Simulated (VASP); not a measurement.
# Si (P6_3/mmc) in VASP: notebook

Runs on Si. Level: LDA. Tasks: relaxation of cell and atoms, single point.

Everything below comes from runs of VASP 6.6.1. Logs are shortened: lines on timing, memory, paths and dates and some standing lists are left out, and cuts for length are marked.

### Step 1. The cell of the first run

Symmetry: P6_3/mmc, No. 194, hexagonal system. The conventional cell has a = 3.790 Å, b = 3.790 Å, c = 6.269 Å, α = 90.00°, β = 90.00°, γ = 120.00°. Within 3.1 Å of Si (site symmetry 3m) lie 4 Si at 2.33 to 2.34 Å.

### Step 2. Relaxation of cell and atoms, LDA, target pressure 1 GPa, at which the enthalpy is minimised

Input file INCAR:

```
SYSTEM = Si
ALGO = Normal
EDIFF = 1E-6
EDIFFG = -0.008
ENCUT = 600
GGA = CA
IBRION = 2
ISIF = 3
ISMEAR = 0
LASPH = .TRUE.
LCHARG = .FALSE.
LREAL = .FALSE.
LWAVE = .FALSE.
NELM = 60
NSW = 70
PREC = Accurate
PSTRESS = 10.0
SIGMA = 0.01
```

Input file KPOINTS:

```
k-points
0
G
  12 12 6
  0 0 0
```

Input file POSCAR:

```
Si
1.0
    3.7896883395      0.0000000000      0.0000000000
   -1.8948441698      3.2819663744      0.0000000000
    0.0000000000      0.0000000000      6.2687949093
Si
4
Direct
    0.3333333333      0.6666666667      0.0630332895
    0.6666666667      0.3333333333      0.5630332895
    0.3333333333      0.6666666667      0.4369667105
    0.6666666667      0.3333333333      0.9369667105
```

Potentials or basis: VASP PAW LDA potentials, release 64 (Si).

On the command line:

```
cat potpaw_LDA.64/Si/POTCAR > POTCAR
mpirun -np 1 vasp_std > vasp.out
```

OUTCAR:

```text
SYSTEM = Si
   EDIFF = 1E-6
   EDIFFG = -0.008
   ENCUT = 600
   GGA = CA
   IBRION = 2
   ISIF = 3
   ISMEAR = 0
   LASPH = .TRUE.
   LREAL = .FALSE.
   NELM = 60
   NSW = 70
   PREC = Accurate
   PSTRESS = 10.0

 ion  position               nearest neighbor table
   1  0.333  0.667  0.063-   4 2.33   4 2.33   4 2.33   3 2.34
   2  0.667  0.333  0.563-   3 2.33   3 2.33   3 2.33   4 2.34
   3  0.333  0.667  0.437-   2 2.33   2 2.33   2 2.33   1 2.34
   4  0.667  0.333  0.937-   1 2.33   1 2.33   1 2.33   2 2.34

  LATTYP: Found a hexagonal cell.
 ALAT       =     3.7896883395
 C/A-ratio  =     1.6541716225

  Lattice vectors:

 A1 = (   3.7896883395,   0.0000000000,   0.0000000000)
 A2 = (  -1.8948441698,   3.2819663744,   0.0000000000)
 A3 = (   0.0000000000,   0.0000000000,   6.2687949093)

Analysis of symmetry for initial positions (statically):
=====================================================================
 Subroutine PRICEL returns:
 Original cell was already a primitive cell.

 Routine SETGRP: Setting up the symmetry group for a
 hexagonal supercell.

 Subroutine GETGRP returns: Found 24 space group operations
 (whereof 12 operations were pure point group operations)
 out of a pool of 24 trial point group operations.

The static configuration has the point symmetry D_3d.
 The point group associated with its full space group is D_6h.

Analysis of symmetry for dynamics (positions and initial velocities):
=====================================================================
 Subroutine PRICEL returns:
 Original cell was already a primitive cell.

 Routine SETGRP: Setting up the symmetry group for a
 hexagonal supercell.

 Subroutine GETGRP returns: Found 24 space group operations
 (whereof 12 operations were pure point group operations)
 out of a pool of 24 trial point group operations.

The dynamic configuration has the point symmetry D_3d.
 The point group associated with its full space group is D_6h.

 Subroutine INISYM returns: Found 24 space group operations
 (whereof 12 operations are pure point group operations),
 and found     1 'primitive' translations

----------------------------------------------------------------------------------------

                                     Primitive cell

  volume of cell :      77.9689

  direct lattice vectors                    reciprocal lattice vectors
     3.789688340  0.000000000  0.000000000     0.263873942  0.152347691  0.000000000
    -1.894844170  3.281966374  0.000000000     0.000000000  0.304695383  0.000000000
     0.000000000  0.000000000  6.268794909     0.000000000  0.000000000  0.159520293

  length of vectors
     3.789688340  3.789688339  6.268794909     0.304695383  0.304695383  0.159520293

  position of ions in fractional coordinates (direct lattice)
     0.333333333  0.666666667  0.063033289
     0.666666667  0.333333333  0.563033289
     0.333333333  0.666666667  0.436966711
     0.666666667  0.333333333  0.936966711

  ion indices of the primitive-cell ions
   primitive index   ion index
                 1           1
                 2           2
                 3           3
                 4           4

----------------------------------------------------------------------------------------

 KPOINTS: k-points

Automatic generation of k-mesh.
 Grid dimensions read from file:
 generate k-points for:   12   12    6

 Generating k-lattice:

  Cartesian coordinates                     Fractional coordinates (reciprocal lattice)
     0.021989495  0.012695641  0.000000000     0.083333333  0.000000000  0.000000000
     0.000000000  0.025391282  0.000000000     0.000000000  0.083333333  0.000000000
     0.000000000  0.000000000  0.026586715     0.000000000  0.000000000  0.166666667

  Length of vectors
     0.025391282  0.025391282  0.026586715

  Shift w.r.t. Gamma in fractional coordinates (k-lattice)
     0.000000000  0.000000000  0.000000000

 Subroutine IBZKPT returns following result:
 ===========================================

 Found     76 irreducible k-points:

 Following reciprocal coordinates:
            Coordinates               Weight
  0.000000  0.000000  0.000000      1.000000
  0.083333  0.000000  0.000000      6.000000
  0.166667  0.000000  0.000000      6.000000
  0.250000  0.000000  0.000000      6.000000
  0.333333  0.000000  0.000000      6.000000
  0.416667  0.000000  0.000000      6.000000
[... 16 lines left out ...]
  0.250000  0.000000  0.166667     12.000000
  0.333333  0.000000  0.166667     12.000000
 [... further k-points ...]
   k-points           NKPTS =     76   k-points in BZ     NKDIM =     76   number of bands    NBANDS=     12
   number of dos      NEDOS =    301   number of ions     NIONS =      4
   total plane-waves  NPLWV =  45000
   dimension x,y,z NGX =    30 NGY =   30 NGZ =   50
   dimension x,y,z NGXF=    60 NGYF=   60 NGZF=  100
   ions per type =               4
   NGX,Y,Z   is equivalent  to a cutoff of  13.16, 13.16, 13.26 a.u.
   NGXF,Y,Z  is equivalent  to a cutoff of  26.32, 26.32, 26.52 a.u.
 SYSTEM =  Si
   PREC   = accura    normal or accurate (medium, high low for compatibility)
   ISTART =      0    job   : 0-new  1-cont  2-samecut
   ICHARG =      2    charge: 1-file 2-atom 10-const
   ISPIN  =      1    spin polarized calculation?
   LNONCOLLINEAR =      F non collinear calculations
   LSORBIT =      F    spin-orbit coupling
   LASPH  =      T    aspherical Exc in radial PAW
   ENCUT  =  600.0 eV  44.10 Ry    6.64 a.u.   7.57  7.57 12.52*2*pi/ulx,y,z
   NELM   =     60;   NELMIN=  2; NELMDL= -5     # of ELM steps
   EDIFF  = 0.1E-05   stopping-criterion for ELM
   LREAL  =      F    real-space projection
   EDIFFG = -.8E-02   stopping-criterion for IOM
   NSW    =     70    number of steps for IOM
   IBRION =      2    ionic relax: 0-MD 1-quasi-New 2-CG
   NFREE  =      1    steps in history (QN), initial steepest desc. (CG)
   ISIF   =      3    stress and relaxation
   ISYM   =      2    0-nonsym 1-usesym 2-fastsym
   POTIM  = 0.5000    time-step for ionic-motion
   TEBEG  =    0.0;   TEEND  =   0.0 temperature during run
   PSTRESS=   10.0 pullay stress
   NELECT =      16.0000    total number of electrons
   NUPDOWN=      -1.0000    fix difference up-down
   EMIN   =  10.00;   EMAX   =-10.00  energy-range for DOS
   EFERMI =   0.00;   METHOD = LEGACY
   ISMEAR =     0;   SIGMA  =   0.01  broadening in eV -4-tet -1-fermi 0-gaus
   EFERMI_NEDOS =   21; number of points for ismear=-14 and -15
   IALGO  =     38    algorithm
   IMIX   =      4    mixing-type and parameters
     AMIX     =   0.40;   BMIX     =  1.00
     AMIX_MAG =   1.60;   BMIX_MAG =  1.00
  volume/ion in A,a.u.               =      19.49       131.54
  Fermi-wavevector in a.u.,A,eV,Ry     =   0.965623  1.824763 12.686450  0.932428
  Thomas-Fermi vector in A             =   2.095355
   LORBIT       =      0    0 simple, 1 ext, 2 COOP (PROOUT), +10 PAW based schemes
   GGA     = CA    functional components
   LHFCALC =     F    Hartree Fock is set to
   AEXX    =    0.0000 exact exchange contribution
   IVDW    =     0    specifies the selected vdW correction
   LEPSILON=     F    determine dielectric tensor
   LRPA    =     F    only Hartree local field effects (RPA)
 conjugate gradient relaxation of ions
 non-spin polarized calculation
 Gauss-broadening in eV      SIGMA  =   0.01
  energy-cutoff  :      600.00
  volume of cell :       77.97
 maximum number of plane-waves:      2627
   NGX = 15   NGY = 15   NGZ = 25

 number of electron      15.9999999 magnetization

 Free energy of the ion-electron system (eV)
  ---------------------------------------------------
  ext. energy  EPLUGINS =         0.00000000
  ---------------------------------------------------
  free energy    TOTEN  =       -23.79816818 eV

  energy without entropy =      -23.79816818  energy(sigma->0) =      -23.79816818

 E-fermi :   6.3597     XC(G=0):  -9.7027

 val. band max:        6.3150291860   @ k =   0.0000   0.0000   0.0000
 cond. band min:       6.5631407448   @ k =   0.5000   0.0000   0.0000
 fundamental gap:      0.2481115588
 Fermi energy:         6.3596530538

 k-point     1 :       0.0000    0.0000    0.0000
  band No.  band energies     occupation
      1      -6.1112      2.00000
      2      -3.7460      2.00000
      3      -1.0914      2.00000
      4       4.7554      2.00000
      5       4.7554      2.00000
      6       5.9405      2.00000
      7       6.3150      2.00000
      8       6.3150      2.00000
      9       7.3366      0.00000
     10       8.2591      0.00000
     11       8.2591      0.00000
     12       8.6277      0.00000

 k-point     2 :       0.0833    0.0000    0.0000
  band No.  band energies     occupation
      1      -6.0280      2.00000
      2      -3.6615      2.00000
      3      -1.0426      2.00000
      4       4.0435      2.00000
      5       4.5775      2.00000
      6       5.6947      2.00000
      7       5.8169      2.00000
      8       6.1572      2.00000
      9       7.7497      0.00000
     10       8.4420      0.00000
     11       8.5238      0.00000
     12       8.7088      0.00000

 k-point     3 :       0.1667    0.0000    0.0000
  band No.  band energies     occupation
      1      -5.7805      2.00000
      2      -3.4096      2.00000
      3      -0.9218      2.00000
      4       2.8152      2.00000
      5       4.1857      2.00000
      6       4.4571      2.00000
      7       5.4441      2.00000
      8       5.7998      2.00000
      9       7.5714      0.00000
     10       8.9439      0.00000
     11       9.0827      0.00000
     12       9.5992      0.00000
[... 286 lines left out ...]
 k-point    23 :       0.2500    0.0000    0.1667
  band No.  band energies     occupation
      1      -5.2851      2.00000
      2      -3.3552      2.00000
      3      -0.3953      2.00000
      4       1.8826      2.00000
      5       2.7804      2.00000
      6       3.8509      2.00000
      7       4.9123      2.00000
      8       5.2395      2.00000
      9       7.1359      0.00000
     10       8.6598      0.00000
     11       8.9998      0.00000
     12       9.7397      0.00000

 k-point    24 :       0.3333    0.0000    0.1667
  band No.  band energies     occupation
      1      -4.7451      2.00000
      2      -2.8284      2.00000
      3      -0.8023      2.00000
      4       1.4726      2.00000
      5       1.5830      2.00000
      6       3.5219      2.00000
      7       4.3942      2.00000
      8       4.9251      2.00000
      9       6.9058      0.00000
     10       8.2228      0.00000
     11       8.8129      0.00000
     12       9.8155      0.00000

 [... further k-points ...]
[... 5 lines left out ...]
  --------------------------------------------------------------------------------------
  -------------------------------------------------------------------------------------
  Total        0.4954862      0.4954862      0.5047487     -0.0000000      0.0000000      0.0000000
  in kB       10.1817034     10.1817034     10.3720379     -0.0000000      0.0000000      0.0000000
  external PRESSURE =       0.2451482 kB  Pullay stress =      10.0000000 kB

 VOLUME and BASIS-vectors are now :
 -----------------------------------------------------------------------------
  energy-cutoff  :      600.00
  volume of cell :       77.97
      direct lattice vectors                 reciprocal lattice vectors
     3.789688340  0.000000000  0.000000000     0.263873942  0.152347691  0.000000000
    -1.894844170  3.281966374  0.000000000     0.000000000  0.304695383  0.000000000
     0.000000000  0.000000000  6.268794909     0.000000000  0.000000000  0.159520293

 POSITION                                       TOTAL-FORCE (eV/Angst)
 -----------------------------------------------------------------------------------
     -0.00000      2.18798      0.39514        -0.000000     -0.000000      0.005651
      1.89484      1.09399      3.52954         0.000000      0.000000      0.005651
     -0.00000      2.18798      2.73925         0.000000     -0.000000     -0.005651
      1.89484      1.09399      5.87365        -0.000000      0.000000     -0.005651
 -----------------------------------------------------------------------------------
    total drift:                               -0.000000      0.000000     -0.000000

  FREE ENERGIE OF THE ION-ELECTRON SYSTEM (eV)
  ---------------------------------------------------
  free  energy   TOTEN  =       -23.7981681785 eV

  energy  without entropy=      -23.7981681785  energy(sigma->0) =      -23.79816818

  enthalpy is  TOTEN    =       -23.3115244826 eV   P V=        0.4866436960

 reached required accuracy - stopping structural energy minimisation
```

It took 2 min on 1 thread of Intel Xeon Platinum 8259CL at 2.50GHz (Skylake/Cascade Lake), shared host; peak memory 0.2 GiB.

Results:

| Quantity | Value |
| --- | --- |
| Free energy | -23.7982 eV |
| Pressure after relaxing | 1.0 GPa |
| Largest force after relaxing | 0.006 eV/Å |
| Band gap on the k mesh | 0.25 eV, indirect (least direct gap 1.02 eV) |

Forces in eV/Å, atoms in the order of the input:
```
Si   0.000  0.000  0.006
Si   0.000  0.000  0.006
Si   0.000  0.000 -0.006
Si   0.000  0.000 -0.006
```

Final structure:
```
CELL_PARAMETERS angstrom
3.78969 0.00000 0.00000
-1.89484 3.28197 0.00000
0.00000 0.00000 6.26879
ATOMIC_POSITIONS crystal
Si 0.33333 0.66667 0.06303
Si 0.66667 0.33333 0.56303
Si 0.33333 0.66667 0.43697
Si 0.66667 0.33333 0.93697
```

Caveat: the relaxation stopped at its first step, so nothing moved; the cell is relaxed towards a set pressure, so the enthalpy falls and the energy may rise. A k mesh can miss the band edges.

### Step 3. Single point, LDA

This run uses another cell than the first one, of 9.72 Å³/atom, 0.499 times its volume.

Input file INCAR:

```
PREC = Accurate
ENCUT = 520
EDIFF = 1E-6
ISMEAR = 0
SIGMA = 0.1
LREAL = F
LASPH = T
NELM = 100
ALGO = Normal
ISIF = 2
LWAVE = F
LCHARG = F
GGA = CA
NBANDS = 16
```

Input file KPOINTS:

```
Automatic mesh
0
Gamma
  12 12 8
```

Input file POSCAR:

```
Si
1.0
    2.3204822110      0.0000000000      0.0000000000
   -1.1602411055      2.0095965438      0.0000000000
    0.0000000000      0.0000000000      8.3384363246
Si
4
Direct
    0.3333333333      0.6666666667      0.1181924938
    0.6666666667      0.3333333333      0.6181924938
    0.3333333333      0.6666666667      0.3818075062
    0.6666666667      0.3333333333      0.8818075062
```

Potentials or basis: VASP PAW LDA potentials, release 64 (Si).

On the command line:

```
cat potpaw_LDA.64/Si/POTCAR > POTCAR
mpirun -np 1 vasp_std > vasp.out
```

Wall time 36 s (1 thread of AMD EPYC 7R13 (Zen 3), shared host); peak memory 0.13 GiB.

It converged, with:

```yaml
Free_energy: -18.7161 eV
Pressure: 90.3 GPa
Largest_force: 0.011 eV/Å
Band_gap_on_the_k_mesh: zero (band 8 reaches 25.92 eV, above the bottom of band 9 at 12.17 eV)
```

Forces in eV/Å, atoms in the order of the input:
```
Si   0.000  0.000 -0.011
Si   0.000  0.000 -0.011
Si   0.000  0.000  0.011
Si   0.000  0.000  0.011
```

Stress tensor (GPa, compression positive):
```
90.22  0.00  0.00
 0.00 90.22  0.00
 0.00  0.00 90.34
```

Levels at points of the mesh, in eV from the Fermi level:
| k point | band 5 | band 6 | band 7 | band 8 | band 9 | band 10 | band 11 | band 12 |
| --- | --- | --- | --- | --- | --- | --- | --- | --- |
| (0.00, 0.00, 0.00) | -10.11 | -0.81 | -0.63 | 9.86 | 13.15 | 13.29 | 13.29 | 13.52 |
| (0.50, 0.00, 0.00) | -7.10 | -6.86 | -2.39 | -2.28 | -1.14 | -1.03 | 5.03 | 6.38 |
| (0.00, 0.00, 0.50) | -5.86 | -5.86 | 5.04 | 5.04 | 13.50 | 13.50 | 13.50 | 13.50 |
| (0.50, 0.00, 0.50) | -5.79 | -5.79 | -4.38 | -4.38 | 1.81 | 1.81 | 2.83 | 2.83 |

### Step 4. Single point, LDA

This run uses another cell than the first one, of 17.80 Å³/atom, 0.913 times its volume.

Input file INCAR:

```
SYSTEM = Si
ALGO     = Normal         ! electronic algorithm
EDIFF    = 1E-7           ! SCF threshold, eV
ENCUT    = 520            ! plane-wave cutoff, eV
ISIF     = 2              ! what is computed and relaxed
ISMEAR   = 0              ! smearing method
LASPH    = .TRUE.         ! aspherical terms in the spheres
LCHARG   = .FALSE.        ! write CHGCAR
LREAL    = .FALSE.        ! projectors in reciprocal space
LWAVE    = .FALSE.        ! write WAVECAR
NBANDS   = 16             ! bands
NELM     = 80             ! most SCF steps
PREC     = Accurate       ! precision mode
SIGMA    = 0.01           ! smearing width, eV
```

Input file KPOINTS:

```
k-points
0
G
  12 12 6
  0 0 0
```

Input file POSCAR:

```
Si
1.0
    3.6728191002      0.0000000000      0.0000000000
   -1.8364095501      3.1807546442      0.0000000000
    0.0000000000      0.0000000000      6.0937354782
Si
4
Direct
    0.3333333333      0.6666666667      0.0635404270
    0.6666666667      0.3333333333      0.5635404270
    0.3333333333      0.6666666667      0.4364595730
    0.6666666667      0.3333333333      0.9364595730
```

On the command line:

```
cat potpaw_LDA.64/Si/POTCAR > POTCAR
mpirun -np 1 vasp_std > vasp.out
```

Run time: 90 s. Hardware: 1 thread of AMD EPYC 7R13 (Zen 3), shared host; peak memory 0.16 GiB.

Results (log left out):

```
Free energy            : -23.5372 eV
Pressure               : 12.1 GPa
Band gap on the k mesh : 0.03 eV, indirect (least direct gap 1.28 eV)
```

Levels at points of the mesh, in eV from the valence-band top:
| k point | band 5 | band 6 | band 7 | band 8 | band 9 | band 10 | band 11 | band 12 |
| --- | --- | --- | --- | --- | --- | --- | --- | --- |
| (0.00, 0.00, 0.00) | -1.70 | -0.50 | 0.00 | 0.00 | 1.28 | 1.86 | 1.86 | 2.31 |
| (0.50, 0.00, 0.00) | -5.32 | -3.55 | -3.44 | -1.61 | 0.03 | 2.37 | 2.69 | 2.91 |
| (0.00, 0.00, 0.50) | -1.05 | -1.05 | -1.05 | -1.05 | 2.05 | 2.05 | 2.89 | 2.89 |
| (0.50, 0.00, 0.50) | -2.77 | -2.77 | -2.74 | -2.74 | 0.75 | 0.75 | 1.31 | 1.31 |

### Step 5. The runs side by side

| task | cell | k mesh | cutoff (eV) | smearing | gap on the mesh (eV) | pressure (GPa) | largest force (eV/Å) |
| --- | --- | --- | --- | --- | --- | --- | --- |
| relaxation of cell and atoms | relaxed to 1 GPa from a = 3.790, b = 3.790, c = 6.269 Å, angles 90.0, 90.0, 120.0°, 4 atoms | 12 × 12 × 6 | 600 | gaussian 0.01 eV | 0.25 | 1.0 | 0.01 |
| single point | a = 2.320, b = 2.320, c = 8.338 Å, angles 90.0, 90.0, 120.0°, 4 atoms | 12 × 12 × 8 | 520 | gaussian 0.1 eV | none | 90.3 | 0.01 |
| single point | a = 3.673, b = 3.673, c = 6.094 Å, angles 90.0, 90.0, 120.0°, 4 atoms | 12 × 12 × 6 | 520 | gaussian 0.01 eV | 0.03 | 12.1 | - |

Alike in all rows: level LDA; potentials or basis VASP PAW LDA potentials, release 64 (Si); no spin polarisation.

Caveats: the relaxation stopped at its first step, so nothing moved (some runs); the cell is relaxed towards a set pressure, so the enthalpy falls and the energy may rise (some runs).

Total energies depend on the potentials used, so only differences within one code and one set of settings carry meaning.
